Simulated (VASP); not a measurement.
# LuTl3 in VASP: further runs, part 3 of 3

VASP 6.6.1. The steps go on from the part before.

## Step 5: Electric field gradients, PBEsol (26.19 Å³/atom)

This run uses another cell than the first one, of 26.19 Å³/atom.

INCAR

```
SYSTEM = LuTl3
PREC = Accurate
ENCUT = 520
EDIFF = 1E-8
ISMEAR = -1
SIGMA = 0.08
LREAL = .False.
LASPH = .True.
NELM = 100
ALGO = Normal
ISIF = 2
LWAVE = .False.
LCHARG = .False.
GGA = PS
LEFG = .True.
NBANDS = 40
```

KPOINTS

```
regular mesh
0
Gamma
  7 7 7
  0 0 0
```

POSCAR

```
LuTl3
1.0
    4.7142307060      0.0000000000      0.0000000000
    0.0000000000      4.7142307060      0.0000000000
    0.0000000000      0.0000000000      4.7142307060
Lu Tl
1 3
Direct
    0.0000000000      0.0000000000      0.0000000000
    0.0000000000      0.5000000000      0.5000000000
    0.5000000000      0.0000000000      0.5000000000
    0.5000000000      0.5000000000      0.0000000000
```

Potentials or basis: VASP PAW PBE potentials, release 64 (Lu, Tl_d).

The run is started by

```
$ cat potpaw_PBE.64/Lu/POTCAR potpaw_PBE.64/Tl_d/POTCAR > POTCAR
$ mpirun -np 1 vasp_std > vasp.out
```

OUTCAR:

```text
SYSTEM = LuTl3
   PREC = Accurate
   ENCUT = 520
   EDIFF = 1E-8
   ISMEAR = -1
   LREAL = .False.
   LASPH = .True.
   NELM = 100
   ISIF = 2
   GGA = PS

 ion  position               nearest neighbor table
   1  0.000  0.000  0.000-   2 3.33   3 3.33   4 3.33   2 3.33   3 3.33   2 3.33   4 3.33   2 3.33
                             3 3.33   4 3.33   3 3.33   4 3.33
   2  0.000  0.500  0.500-   1 3.33   3 3.33   4 3.33   1 3.33   4 3.33   1 3.33   3 3.33   1 3.33
                             3 3.33   4 3.33   4 3.33   3 3.33
   3  0.500  0.000  0.500-   1 3.33   2 3.33   4 3.33   1 3.33   4 3.33   2 3.33   4 3.33   4 3.33
                             1 3.33   2 3.33   1 3.33   2 3.33
   4  0.500  0.500  0.000-   1 3.33   2 3.33   3 3.33   2 3.33   3 3.33   1 3.33   3 3.33   3 3.33
                             1 3.33   2 3.33   2 3.33   1 3.33
[... 1088 lines left out ...]
   1       0.000     0.000     0.000     0.000     0.000     0.000
   2     245.902  -122.951  -122.951    -0.000     0.000    -0.000
   3    -122.951   245.902  -122.951    -0.000    -0.000    -0.000
   4    -122.951  -122.951   245.902    -0.000    -0.000    -0.000
---------------------------------------------------------------------

 Electric field gradients after diagonalization (V/A^2)
 (convention: |V_zz| > |V_xx| > |V_yy|)
----------------------------------------------------------------------
 ion       V_xx      V_yy      V_zz     asymmetry (V_yy - V_xx)/ V_zz
----------------------------------------------------------------------
   1       0.000     0.000     0.000      -0.170
   2    -122.951  -122.951   245.902       0.000
   3    -122.951  -122.951   245.902       0.000
   4    -122.951  -122.951   245.902       0.000
----------------------------------------------------------------------

           NMR quadrupolar parameters

 Cq : quadrupolar parameter    Cq=e*Q*V_zz/h
 eta: asymmetry parameters     (V_yy - V_xx)/ V_zz
 Q  : nuclear electric quadrupole moment in mb (millibarn)
----------------------------------------------------------------------
 ion       Cq(MHz)       eta       Q (mb)
----------------------------------------------------------------------
   1       0.000      -0.170       1.000
   2       0.595       0.000       1.000
   3       0.595       0.000       1.000
   4       0.595       0.000       1.000
----------------------------------------------------------------------
```

Run time: 81 s. Hardware: 1 thread of Intel Xeon Platinum 8488C (Sapphire Rapids), shared host; peak memory 0.25 GiB.

Results:

```yaml
Free_energy: -13.6103 eV
Pressure: -2.3 GPa
Band_gap_on_the_k_mesh: zero (bands 32 and 33 overlap by 2.43 eV)
Largest_electric_field_gradient_by_atom: Lu +0.0; Tl +245.9 V/Å²
```

Levels at points of the mesh, in eV from the Fermi level:
| k point | band 30 | band 31 | band 32 | band 33 | band 34 | band 35 |
| --- | --- | --- | --- | --- | --- | --- |
| (0.00, 0.00, 0.00) | -1.50 | -1.50 | -1.50 | 2.19 | 2.40 | 2.40 |

Electric field gradients, principal values (V/Å²):
```tsv
atom	least	middle	greatest (by size)
1 Lu	0.000	0.000	0.000
2 Tl	-122.951	-122.951	245.902
3 Tl	-122.951	-122.951	245.902
4 Tl	-122.951	-122.951	245.902
```

Caveat: without QUAD_EFG the Cq values of the log hold for a quadrupole moment of 1 mb, not for the nuclei; the PAW data sets were made with another functional, which shifts forces and pressure a little; spin-orbit coupling is left out, which moves the levels of the heavy elements.

## Step 6: Electric field gradients, PBEsol (zz strain of +2 %)

INCAR

```
SYSTEM = LuTl3
PREC = Accurate
ENCUT = 520
EDIFF = 1E-8
ISMEAR = -1
SIGMA = 0.08
LREAL = .FALSE.
LASPH = .TRUE.
NELM = 80
ALGO = Normal
ISIF = 2
LWAVE = .FALSE.
LCHARG = .FALSE.
GGA = PS
LEFG = .TRUE.
NBANDS = 40
```

KPOINTS

```
Automatic mesh
0
G
  7 7 7
  0 0 0
```

POSCAR

```
LuTl3
1.0
    4.6530000000      0.0000000000      0.0000000000
    0.0000000000      4.6530000000      0.0000000000
    0.0000000000      0.0000000000      4.7460600000
Lu Tl
1 3
Direct
    0.0000000000      0.0000000000      0.0000000000
    0.0000000000      0.5000000000      0.5000000000
    0.5000000000      0.0000000000      0.5000000000
    0.5000000000      0.5000000000      0.0000000000
```

Potentials or basis: VASP PAW PBE potentials, release 64 (Lu, Tl_d).

The run is started by

```
$ cat potpaw_PBE.64/Lu/POTCAR potpaw_PBE.64/Tl_d/POTCAR > POTCAR
$ mpirun -np 1 vasp_std > vasp.out
```

OUTCAR:

```text
SYSTEM = LuTl3
   PREC = Accurate
   ENCUT = 520
   EDIFF = 1E-8
   ISMEAR = -1
   LREAL = .FALSE.
   LASPH = .TRUE.
   NELM = 80
   ISIF = 2
   GGA = PS

 ion  position               nearest neighbor table
   1  0.000  0.000  0.000-   4 3.29   4 3.29   4 3.29   4 3.29   3 3.32   2 3.32   3 3.32   2 3.32
                             3 3.32   2 3.32   3 3.32   2 3.32
   2  0.000  0.500  0.500-   3 3.29   3 3.29   3 3.29   3 3.29   4 3.32   1 3.32   1 3.32   1 3.32
                             4 3.32   4 3.32   4 3.32   1 3.32
   3  0.500  0.000  0.500-   2 3.29   2 3.29   2 3.29   2 3.29   4 3.32   1 3.32   4 3.32   4 3.32
                             1 3.32   4 3.32   1 3.32   1 3.32
   4  0.500  0.500  0.000-   1 3.29   1 3.29   1 3.29   1 3.29   3 3.32   2 3.32   3 3.32   3 3.32
                             3 3.32   2 3.32   2 3.32   2 3.32

  LATTYP: Found a simple tetragonal cell.
 ALAT       =     4.6530000000
 C/A-ratio  =     1.0200000000

  Lattice vectors:

 A1 = (   4.6530000000,   0.0000000000,   0.0000000000)
 A2 = (   0.0000000000,   4.6530000000,   0.0000000000)
 A3 = (   0.0000000000,   0.0000000000,   4.7460600000)

[... 1241 lines left out ...]
      0.00000      2.32650      2.37303         0.000000      0.000000      0.000000
      2.32650      0.00000      2.37303         0.000000      0.000000      0.000000
      2.32650      2.32650      0.00000         0.000000      0.000000      0.000000
 -----------------------------------------------------------------------------------
    total drift:                                0.000000      0.000000      0.000000

  FREE ENERGIE OF THE ION-ELECTRON SYSTEM (eV)
  ---------------------------------------------------
  free  energy   TOTEN  =       -13.6315763662 eV

  energy  without entropy=      -13.5926243372  energy(sigma->0) =      -13.61210035

 Electric field gradients (V/A^2)
---------------------------------------------------------------------
 ion       V_xx      V_yy      V_zz      V_xy      V_xz      V_yz
---------------------------------------------------------------------
   1      -5.868    -5.868    11.735     0.000    -0.000    -0.000
   2     241.518  -118.339  -123.179     0.000     0.000     0.000
   3    -118.339   241.518  -123.179     0.000     0.000    -0.000
   4    -132.327  -132.327   264.655     0.000     0.000    -0.000
---------------------------------------------------------------------

 Electric field gradients after diagonalization (V/A^2)
 (convention: |V_zz| > |V_xx| > |V_yy|)
----------------------------------------------------------------------
 ion       V_xx      V_yy      V_zz     asymmetry (V_yy - V_xx)/ V_zz
----------------------------------------------------------------------
   1      -5.868    -5.868    11.735       0.000
   2    -123.179  -118.339   241.518       0.020
   3    -123.179  -118.339   241.518       0.020
   4    -132.327  -132.327   264.655       0.000
----------------------------------------------------------------------

           NMR quadrupolar parameters

 Cq : quadrupolar parameter    Cq=e*Q*V_zz/h
 eta: asymmetry parameters     (V_yy - V_xx)/ V_zz
 Q  : nuclear electric quadrupole moment in mb (millibarn)
----------------------------------------------------------------------
 ion       Cq(MHz)       eta       Q (mb)
----------------------------------------------------------------------
   1       0.028       0.000       1.000
   2       0.584       0.020       1.000
   3       0.584       0.020       1.000
   4       0.640       0.000       1.000
----------------------------------------------------------------------
```

It took 2.1 min on 1 thread of Intel Xeon Platinum 8124M at 3.00GHz (Skylake/Cascade Lake), shared host; peak memory 0.3 GiB.

Results:

- Free energy: -13.6316 eV
- Pressure: -1.3 GPa
- Band gap on the k mesh: zero (bands 32 and 33 overlap by 2.48 eV)
- Largest electric field gradient by atom: Lu +11.7; Tl +241.5, +264.7 (each value once) V/Å²

Stress tensor (GPa, compression positive):
```
-1.30  0.00  0.00
 0.00 -1.30  0.00
 0.00  0.00 -1.42
```

Levels at points of the mesh, in eV from the Fermi level:
| k point | band 29 | band 30 | band 31 | band 32 | band 33 | band 34 | band 35 | band 36 |
| --- | --- | --- | --- | --- | --- | --- | --- | --- |
| (0.00, 0.00, 0.00) | -3.77 | -1.67 | -1.47 | -1.47 | 2.29 | 2.42 | 2.42 | 2.49 |

Electric field gradients, principal values (V/Å²):
```tsv
atom	least	middle	greatest (by size)
1 Lu	-5.868	-5.868	11.735
2 Tl	-118.339	-123.179	241.518
3 Tl	-118.339	-123.179	241.518
4 Tl	-132.327	-132.327	264.655
```

Caveat: the cell differs from its parent crystal (zz strain of +2 %); without QUAD_EFG the Cq values of the log hold for a quadrupole moment of 1 mb, not for the nuclei; the PAW data sets were made with another functional, which shifts forces and pressure a little; spin-orbit coupling is left out, which moves the levels of the heavy elements.

## Step 7: The runs side by side

```csv
cell,gap on the mesh (eV),pressure (GPa)
"a = 4.744 Å, 4 atoms",none,-3.1
"a = 4.653 Å, angles 91.1°, 4 atoms",none,-0.2
"a = 4.668 Å, 4 atoms",none,-0.9
"a = 4.714 Å, 4 atoms",none,-2.3
"a = 4.653, b = 4.653, c = 4.746 Å, 4 atoms",none,-1.3
```

Alike in all rows: task electric field gradients; level PBEsol; potentials or basis VASP PAW PBE potentials, release 64 (Lu, Tl_d); no spin polarisation; k mesh 7 × 7 × 7; cutoff (eV) 520; smearing fermi-dirac 0.08 eV.

Caveats: the PAW data sets were made with another functional, which shifts forces and pressure a little; spin-orbit coupling is left out, which moves the levels of the heavy elements; the cell stands under tension (at least some runs).

Absolute energies hang on the potentials; compare differences alone.
